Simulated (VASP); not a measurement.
# CdAg (Pm-3m) in VASP: notebook

The runs below take CdAg through electric field gradients, with PBEsol.

Program: VASP 6.6.1. These are calculated values, not measurements. Logs are shortened: lines on timing, memory, paths and dates and some standing lists are left out, and cuts for length are marked.

### Step 1. The cell of the first run

Symmetry: Pm-3m, No. 221, cubic system. The conventional cell has a = 3.308 Å, b = 3.308 Å, c = 3.308 Å, α = 90.00°, β = 90.00°, γ = 90.00°. Cd (site symmetry m-3m) has 8 Ag at 2.86 Å and 6 Cd at 3.31 Å within 3.8 Å. Ag (site symmetry m-3m) has 8 Cd at 2.86 Å and 6 Ag at 3.31 Å within 3.8 Å.

### Step 2. Electric field gradients, PBEsol (18.09 Å³/atom)

Contents of INCAR:

```
PREC = Accurate
ENCUT = 520
EDIFF = 1E-8
ISMEAR = -1
SIGMA = 0.05
LREAL = False
LASPH = True
NELM = 60
ALGO = Normal
ISIF = 2
LWAVE = False
LCHARG = False
GGA = PS
LEFG = True
NBANDS = 18
```

Contents of KPOINTS:

```
regular mesh
0
Gamma
  12 12 12
```

Contents of POSCAR:

```
CdAg
1.0
    3.3076503333      0.0000000000      0.0000000000
    0.0000000000      3.3076503333      0.0000000000
    0.0000000000      0.0000000000      3.3076503333
Cd Ag
1 1
Direct
    0.5000000000      0.5000000000      0.5000000000
    0.0000000000      0.0000000000      0.0000000000
```

Potentials or basis: VASP PAW PBE potentials, release 64 (Cd, Ag).

The run is started by

```console
$ cat potpaw_PBE.64/Cd/POTCAR potpaw_PBE.64/Ag/POTCAR > POTCAR
$ mpirun -np 1 vasp_std > vasp.out
```

OUTCAR:

```text
PREC = Accurate
   ENCUT = 520
   EDIFF = 1E-8
   ISMEAR = -1
   LREAL = False
   LASPH = True
   NELM = 60
   ISIF = 2
   GGA = PS

 ion  position               nearest neighbor table
   1  0.500  0.500  0.500-   2 2.86   2 2.86   2 2.86   2 2.86   2 2.86   2 2.86   2 2.86   2 2.86

   2  0.000  0.000  0.000-   1 2.86   1 2.86   1 2.86   1 2.86   1 2.86   1 2.86   1 2.86   1 2.86

  LATTYP: Found a simple cubic cell.
 ALAT       =     3.3076503333

  Lattice vectors:

 A1 = (   3.3076503333,   0.0000000000,   0.0000000000)
 A2 = (   0.0000000000,   3.3076503333,   0.0000000000)
 A3 = (   0.0000000000,   0.0000000000,   3.3076503333)

Analysis of symmetry for initial positions (statically):
=====================================================================
 Subroutine PRICEL returns:
 Original cell was already a primitive cell.

 Routine SETGRP: Setting up the symmetry group for a
 simple cubic supercell.

 Subroutine GETGRP returns: Found 48 space group operations
 (whereof 48 operations were pure point group operations)
 out of a pool of 48 trial point group operations.

The static configuration has the point symmetry O_h .

Analysis of symmetry for dynamics (positions and initial velocities):
=====================================================================
 Subroutine PRICEL returns:
 Original cell was already a primitive cell.

 Routine SETGRP: Setting up the symmetry group for a
 simple cubic supercell.

 Subroutine GETGRP returns: Found 48 space group operations
 (whereof 48 operations were pure point group operations)
 out of a pool of 48 trial point group operations.

The dynamic configuration has the point symmetry O_h .

 Subroutine INISYM returns: Found 48 space group operations
 (whereof 48 operations are pure point group operations),
 and found     1 'primitive' translations

----------------------------------------------------------------------------------------

                                     Primitive cell

  volume of cell :      36.1875

  direct lattice vectors                    reciprocal lattice vectors
     3.307650333  0.000000000  0.000000000     0.302329418  0.000000000  0.000000000
     0.000000000  3.307650333  0.000000000     0.000000000  0.302329418  0.000000000
     0.000000000  0.000000000  3.307650333     0.000000000  0.000000000  0.302329418

  length of vectors
     3.307650333  3.307650333  3.307650333     0.302329418  0.302329418  0.302329418

  position of ions in fractional coordinates (direct lattice)
     0.500000000  0.500000000  0.500000000
     0.000000000  0.000000000  0.000000000

  ion indices of the primitive-cell ions
   primitive index   ion index
                 1           1
                 2           2

----------------------------------------------------------------------------------------

 KPOINTS: regular mesh

Automatic generation of k-mesh.
 Grid dimensions read from file:
 generate k-points for:   12   12   12

 Generating k-lattice:

  Cartesian coordinates                     Fractional coordinates (reciprocal lattice)
     0.025194118  0.000000000  0.000000000     0.083333333  0.000000000  0.000000000
     0.000000000  0.025194118  0.000000000     0.000000000  0.083333333  0.000000000
     0.000000000  0.000000000  0.025194118     0.000000000  0.000000000  0.083333333

  Length of vectors
     0.025194118  0.025194118  0.025194118

  Shift w.r.t. Gamma in fractional coordinates (k-lattice)
     0.000000000  0.000000000  0.000000000

 Subroutine IBZKPT returns following result:
 ===========================================

 Found     84 irreducible k-points:

 Following reciprocal coordinates:
            Coordinates               Weight
  0.000000  0.000000  0.000000      1.000000
  0.083333  0.000000  0.000000      6.000000
  0.166667  0.000000  0.000000      6.000000
  0.250000  0.000000  0.000000      6.000000
  0.333333  0.000000  0.000000      6.000000
  0.416667  0.000000  0.000000      6.000000
[... 16 lines left out ...]
  0.333333  0.333333  0.000000     12.000000
  0.416667  0.333333  0.000000     24.000000
 [... further k-points ...]
   k-points           NKPTS =     84   k-points in BZ     NKDIM =     84   number of bands    NBANDS=     18
   number of dos      NEDOS =    301   number of ions     NIONS =      2
   total plane-waves  NPLWV =  21952
   dimension x,y,z NGX =    28 NGY =   28 NGZ =   28
   dimension x,y,z NGXF=    56 NGYF=   56 NGZF=   56
   ions per type =               1   1
   NGX,Y,Z   is equivalent  to a cutoff of  14.07, 14.07, 14.07 a.u.
   NGXF,Y,Z  is equivalent  to a cutoff of  28.15, 28.15, 28.15 a.u.
 SYSTEM =  unknown system
   PREC   = accura    normal or accurate (medium, high low for compatibility)
   ISTART =      0    job   : 0-new  1-cont  2-samecut
   ICHARG =      2    charge: 1-file 2-atom 10-const
   ISPIN  =      1    spin polarized calculation?
   LNONCOLLINEAR =      F non collinear calculations
   LSORBIT =      F    spin-orbit coupling
   LASPH  =      T    aspherical Exc in radial PAW
   ENCUT  =  520.0 eV  38.22 Ry    6.18 a.u.   6.15  6.15  6.15*2*pi/ulx,y,z
   NELM   =     60;   NELMIN=  2; NELMDL= -5     # of ELM steps
   EDIFF  = 0.1E-07   stopping-criterion for ELM
   LREAL  =      F    real-space projection
   EDIFFG = 0.1E-06   stopping-criterion for IOM
   NSW    =      0    number of steps for IOM
   IBRION =     -1    ionic relax: 0-MD 1-quasi-New 2-CG
   NFREE  =      0    steps in history (QN), initial steepest desc. (CG)
   ISIF   =      2    stress and relaxation
   ISYM   =      2    0-nonsym 1-usesym 2-fastsym
   POTIM  = 0.5000    time-step for ionic-motion
   TEBEG  =    0.0;   TEEND  =   0.0 temperature during run
   PSTRESS=    0.0 pullay stress
   NELECT =      23.0000    total number of electrons
   NUPDOWN=      -1.0000    fix difference up-down
   EMIN   =  10.00;   EMAX   =-10.00  energy-range for DOS
   EFERMI =   0.00;   METHOD = LEGACY
   ISMEAR =    -1;   SIGMA  =   0.05  broadening in eV -4-tet -1-fermi 0-gaus
   EFERMI_NEDOS =   21; number of points for ismear=-14 and -15
   IALGO  =     38    algorithm
   IMIX   =      4    mixing-type and parameters
     AMIX     =   0.40;   BMIX     =  1.00
     AMIX_MAG =   1.60;   BMIX_MAG =  1.00
  volume/ion in A,a.u.               =      18.09       122.10
  Fermi-wavevector in a.u.,A,eV,Ry     =   1.407552  2.659888 26.955907  1.981203
  Thomas-Fermi vector in A             =   2.529800
   LORBIT       =      0    0 simple, 1 ext, 2 COOP (PROOUT), +10 PAW based schemes
   GGA     = PS    functional components
   LHFCALC =     F    Hartree Fock is set to
   AEXX    =    0.0000 exact exchange contribution
   IVDW    =     0    specifies the selected vdW correction
   LEPSILON=     F    determine dielectric tensor
   LRPA    =     F    only Hartree local field effects (RPA)
 non-spin polarized calculation
  energy-cutoff  :      520.00
  volume of cell :       36.19
 maximum number of plane-waves:       992
 NGX is ok and might be reduce to    28
   NGX = 13   NGY = 13   NGZ = 13

 number of electron      23.0000005 magnetization

 Free energy of the ion-electron system (eV)
  ---------------------------------------------------
  ext. energy  EPLUGINS =         0.00000000
  ---------------------------------------------------
  free energy    TOTEN  =        -4.65335419 eV

  energy without entropy =       -4.64896696  energy(sigma->0) =       -4.65116057

 E-fermi :   5.8398     XC(G=0): -12.1400

 val. band max:        5.8317621734   @ k =   0.5000   0.3333   0.3333
 cond. band min:       5.9145788222   @ k =   0.3333   0.2500   0.0000
 fundamental gap:      0.0828166488
 Fermi energy:         5.8398233503

 k-point     1 :       0.0000    0.0000    0.0000
  band No.  band energies     occupation
      1      -3.5813      2.00000
      2      -3.5813      2.00000
      3      -3.1125      2.00000
      4      -2.8282      2.00000
      5      -2.8282      2.00000
      6      -2.8282      2.00000
[... 10 lines left out ...]
     17      16.8318      0.00000
     18      22.8802      0.00000
[... 463 lines left out ...]
 k-point    24 :       0.4167    0.3333    0.0000
  band No.  band energies     occupation
      1      -3.4803      2.00000
      2      -3.3110      2.00000
      3      -3.1070      2.00000
      4      -3.0327      2.00000
      5      -2.6283      2.00000
      6      -0.1265      2.00000
[... 10 lines left out ...]
     17      18.3431      0.00000
     18      18.8629      0.00000

 [... further k-points ...]

------------------------ aborting loop because EDIFF is reached ----------------------------------------

  FORCE on cell =-STRESS in cart. coord.  units (eV):
  Direction    XX          YY          ZZ          XY          YZ          ZX
  --------------------------------------------------------------------------------------
  -------------------------------------------------------------------------------------
  Total        0.1297805      0.1297805      0.1297805     -0.0000000     -0.0000000      0.0000000
  in kB        5.7459433      5.7459433      5.7459433     -0.0000000     -0.0000000      0.0000000
  external PRESSURE =       5.7459433 kB  Pullay stress =       0.0000000 kB

 VOLUME and BASIS-vectors are now :
 -----------------------------------------------------------------------------
  energy-cutoff  :      520.00
  volume of cell :       36.19
      direct lattice vectors                 reciprocal lattice vectors
     3.307650333  0.000000000  0.000000000     0.302329418  0.000000000  0.000000000
     0.000000000  3.307650333  0.000000000     0.000000000  0.302329418  0.000000000
     0.000000000  0.000000000  3.307650333     0.000000000  0.000000000  0.302329418

 POSITION                                       TOTAL-FORCE (eV/Angst)
 -----------------------------------------------------------------------------------
      1.65383      1.65383      1.65383         0.000000      0.000000      0.000000
      0.00000      0.00000      0.00000         0.000000      0.000000      0.000000
 -----------------------------------------------------------------------------------
    total drift:                                0.000000      0.000000      0.000000

  FREE ENERGIE OF THE ION-ELECTRON SYSTEM (eV)
  ---------------------------------------------------
  free  energy   TOTEN  =        -4.6533541875 eV

  energy  without entropy=       -4.6489669574  energy(sigma->0) =       -4.65116057

 Electric field gradients (V/A^2)
---------------------------------------------------------------------
 ion       V_xx      V_yy      V_zz      V_xy      V_xz      V_yz
---------------------------------------------------------------------
   1      -0.000     0.000    -0.000     0.000     0.000    -0.000
   2       0.000     0.000    -0.000    -0.000    -0.000    -0.000
---------------------------------------------------------------------

 Electric field gradients after diagonalization (V/A^2)
 (convention: |V_zz| > |V_xx| > |V_yy|)
----------------------------------------------------------------------
 ion       V_xx      V_yy      V_zz     asymmetry (V_yy - V_xx)/ V_zz
----------------------------------------------------------------------
   1      -0.000     0.000    -0.000      -0.439
   2       0.000     0.000    -0.000       0.123
----------------------------------------------------------------------

           NMR quadrupolar parameters

 Cq : quadrupolar parameter    Cq=e*Q*V_zz/h
 eta: asymmetry parameters     (V_yy - V_xx)/ V_zz
 Q  : nuclear electric quadrupole moment in mb (millibarn)
----------------------------------------------------------------------
 ion       Cq(MHz)       eta       Q (mb)
----------------------------------------------------------------------
   1      -0.000      -0.439       1.000
   2      -0.000       0.123       1.000
----------------------------------------------------------------------
```

Run time: 69 s. Hardware: 1 thread of Intel Xeon 8259CL, shared host; peak memory 0.2 GiB.

Results:

```
Free energy                             : -4.6534 eV
Pressure                                : 0.6 GPa
Band gap on the k mesh                  : zero (an odd number of electrons rules out a gap without spin polarisation)
Largest electric field gradient by atom : zero within the noise of the run
```

Caveat: the PAW data sets were made with another functional, which shifts forces and pressure a little.

### Step 3. Electric field gradients, PBEsol (18.09 Å³/atom)

Contents of INCAR:

```
SYSTEM = CdAg
ALGO = Normal
EDIFF = 1E-8
ENCUT = 520
GGA = PS
ISIF = 2
ISMEAR = -1
LASPH = .True.
LCHARG = .False.
LEFG = .True.
LREAL = .False.
LWAVE = .False.
NBANDS = 18
NELM = 60
PREC = Accurate
SIGMA = 0.05
```

Contents of KPOINTS:

```
k-points
0
Gamma
  12 12 12
  0 0 0
```

POSCAR is that of step 2.

Potentials or basis: VASP PAW PBE potentials, release 64 (Cd, Ag).

The run is started by

```console
$ cat potpaw_PBE.64/Cd/POTCAR potpaw_PBE.64/Ag/POTCAR > POTCAR
$ mpirun -np 1 vasp_std > vasp.out
```

OUTCAR:

```text
SYSTEM = CdAg
   EDIFF = 1E-8
   ENCUT = 520
   GGA = PS
   ISIF = 2
   ISMEAR = -1
   LASPH = .True.
   LREAL = .False.
   NELM = 60
   PREC = Accurate

 ion  position               nearest neighbor table
   1  0.500  0.500  0.500-   2 2.86   2 2.86   2 2.86   2 2.86   2 2.86   2 2.86   2 2.86   2 2.86

   2  0.000  0.000  0.000-   1 2.86   1 2.86   1 2.86   1 2.86   1 2.86   1 2.86   1 2.86   1 2.86

  LATTYP: Found a simple cubic cell.
 ALAT       =     3.3076503333

  Lattice vectors:

 A1 = (   3.3076503333,   0.0000000000,   0.0000000000)
 A2 = (   0.0000000000,   3.3076503333,   0.0000000000)
 A3 = (   0.0000000000,   0.0000000000,   3.3076503333)

Analysis of symmetry for initial positions (statically):
=====================================================================
 Subroutine PRICEL returns:
 Original cell was already a primitive cell.

 Routine SETGRP: Setting up the symmetry group for a
 simple cubic supercell.

 Subroutine GETGRP returns: Found 48 space group operations
 (whereof 48 operations were pure point group operations)
 out of a pool of 48 trial point group operations.

The static configuration has the point symmetry O_h .

Analysis of symmetry for dynamics (positions and initial velocities):
=====================================================================
 Subroutine PRICEL returns:
 Original cell was already a primitive cell.

 Routine SETGRP: Setting up the symmetry group for a
 simple cubic supercell.

 Subroutine GETGRP returns: Found 48 space group operations
 (whereof 48 operations were pure point group operations)
 out of a pool of 48 trial point group operations.

The dynamic configuration has the point symmetry O_h .

[... 157 lines left out ...]
      3      -3.1125      2.00000
      4      -2.8282      2.00000
      5      -2.8282      2.00000
      6      -2.8282      2.00000
[... 481 lines left out ...]
      5      -2.6283      2.00000
      6      -0.1265      2.00000
[... 10 lines left out ...]
     17      18.3431      0.00000
     18      18.8629      0.00000

 [... further k-points ...]

------------------------ aborting loop because EDIFF is reached ----------------------------------------

  FORCE on cell =-STRESS in cart. coord.  units (eV):
  Direction    XX          YY          ZZ          XY          YZ          ZX
  --------------------------------------------------------------------------------------
  -------------------------------------------------------------------------------------
  Total        0.1297805      0.1297805      0.1297805     -0.0000000     -0.0000000      0.0000000
  in kB        5.7459433      5.7459433      5.7459433     -0.0000000     -0.0000000      0.0000000
  external PRESSURE =       5.7459433 kB  Pullay stress =       0.0000000 kB

 VOLUME and BASIS-vectors are now :
 -----------------------------------------------------------------------------
  energy-cutoff  :      520.00
  volume of cell :       36.19
      direct lattice vectors                 reciprocal lattice vectors
     3.307650333  0.000000000  0.000000000     0.302329418  0.000000000  0.000000000
     0.000000000  3.307650333  0.000000000     0.000000000  0.302329418  0.000000000
     0.000000000  0.000000000  3.307650333     0.000000000  0.000000000  0.302329418

 POSITION                                       TOTAL-FORCE (eV/Angst)
 -----------------------------------------------------------------------------------
      1.65383      1.65383      1.65383         0.000000      0.000000      0.000000
      0.00000      0.00000      0.00000         0.000000      0.000000      0.000000
 -----------------------------------------------------------------------------------
    total drift:                                0.000000      0.000000      0.000000

  FREE ENERGIE OF THE ION-ELECTRON SYSTEM (eV)
  ---------------------------------------------------
  free  energy   TOTEN  =        -4.6533541875 eV

  energy  without entropy=       -4.6489669574  energy(sigma->0) =       -4.65116057

 Electric field gradients (V/A^2)
---------------------------------------------------------------------
 ion       V_xx      V_yy      V_zz      V_xy      V_xz      V_yz
---------------------------------------------------------------------
   1      -0.000     0.000    -0.000     0.000     0.000    -0.000
   2       0.000     0.000    -0.000    -0.000    -0.000    -0.000
---------------------------------------------------------------------

 Electric field gradients after diagonalization (V/A^2)
 (convention: |V_zz| > |V_xx| > |V_yy|)
----------------------------------------------------------------------
 ion       V_xx      V_yy      V_zz     asymmetry (V_yy - V_xx)/ V_zz
----------------------------------------------------------------------
   1      -0.000     0.000    -0.000      -0.439
   2       0.000     0.000    -0.000       0.123
----------------------------------------------------------------------

           NMR quadrupolar parameters

 Cq : quadrupolar parameter    Cq=e*Q*V_zz/h
 eta: asymmetry parameters     (V_yy - V_xx)/ V_zz
 Q  : nuclear electric quadrupole moment in mb (millibarn)
----------------------------------------------------------------------
 ion       Cq(MHz)       eta       Q (mb)
----------------------------------------------------------------------
   1      -0.000      -0.439       1.000
   2      -0.000       0.123       1.000
----------------------------------------------------------------------
```

It took 74 s on 1 thread of Intel Xeon 8259CL, shared host; peak memory 0.2 GiB.

Results:

```
Free energy                             : -4.6534 eV
Pressure                                : 0.6 GPa
Band gap on the k mesh                  : zero (an odd number of electrons rules out a gap without spin polarisation)
Largest electric field gradient by atom : zero within the noise of the run
```

Levels at points of the mesh, in eV from the Fermi level:
```
           k point  band 8  band 9  band 10  band 11  band 12  band 13  band 14  band 15  band 16  band 17
(0.00, 0.00, 0.00)   -5.21   -4.29    -4.29    -4.29     5.09     5.09     5.09     9.88    10.99    10.99
(0.50, 0.00, 0.00)   -4.99   -4.99    -4.74    -4.48    -2.85    10.53    10.53    10.89    10.89    11.55
(0.50, 0.50, 0.00)   -4.38   -4.38    -4.04    -1.50    -1.50     1.53     1.97    11.46    11.96    11.96
(0.50, 0.50, 0.50)   -5.83   -4.02    -4.02     2.50     4.22     4.22     4.22     4.40     4.40     4.40
```

Caveat: the PAW data sets were made with another functional, which shifts forces and pressure a little.

(Part 1 of 2 ends here.)
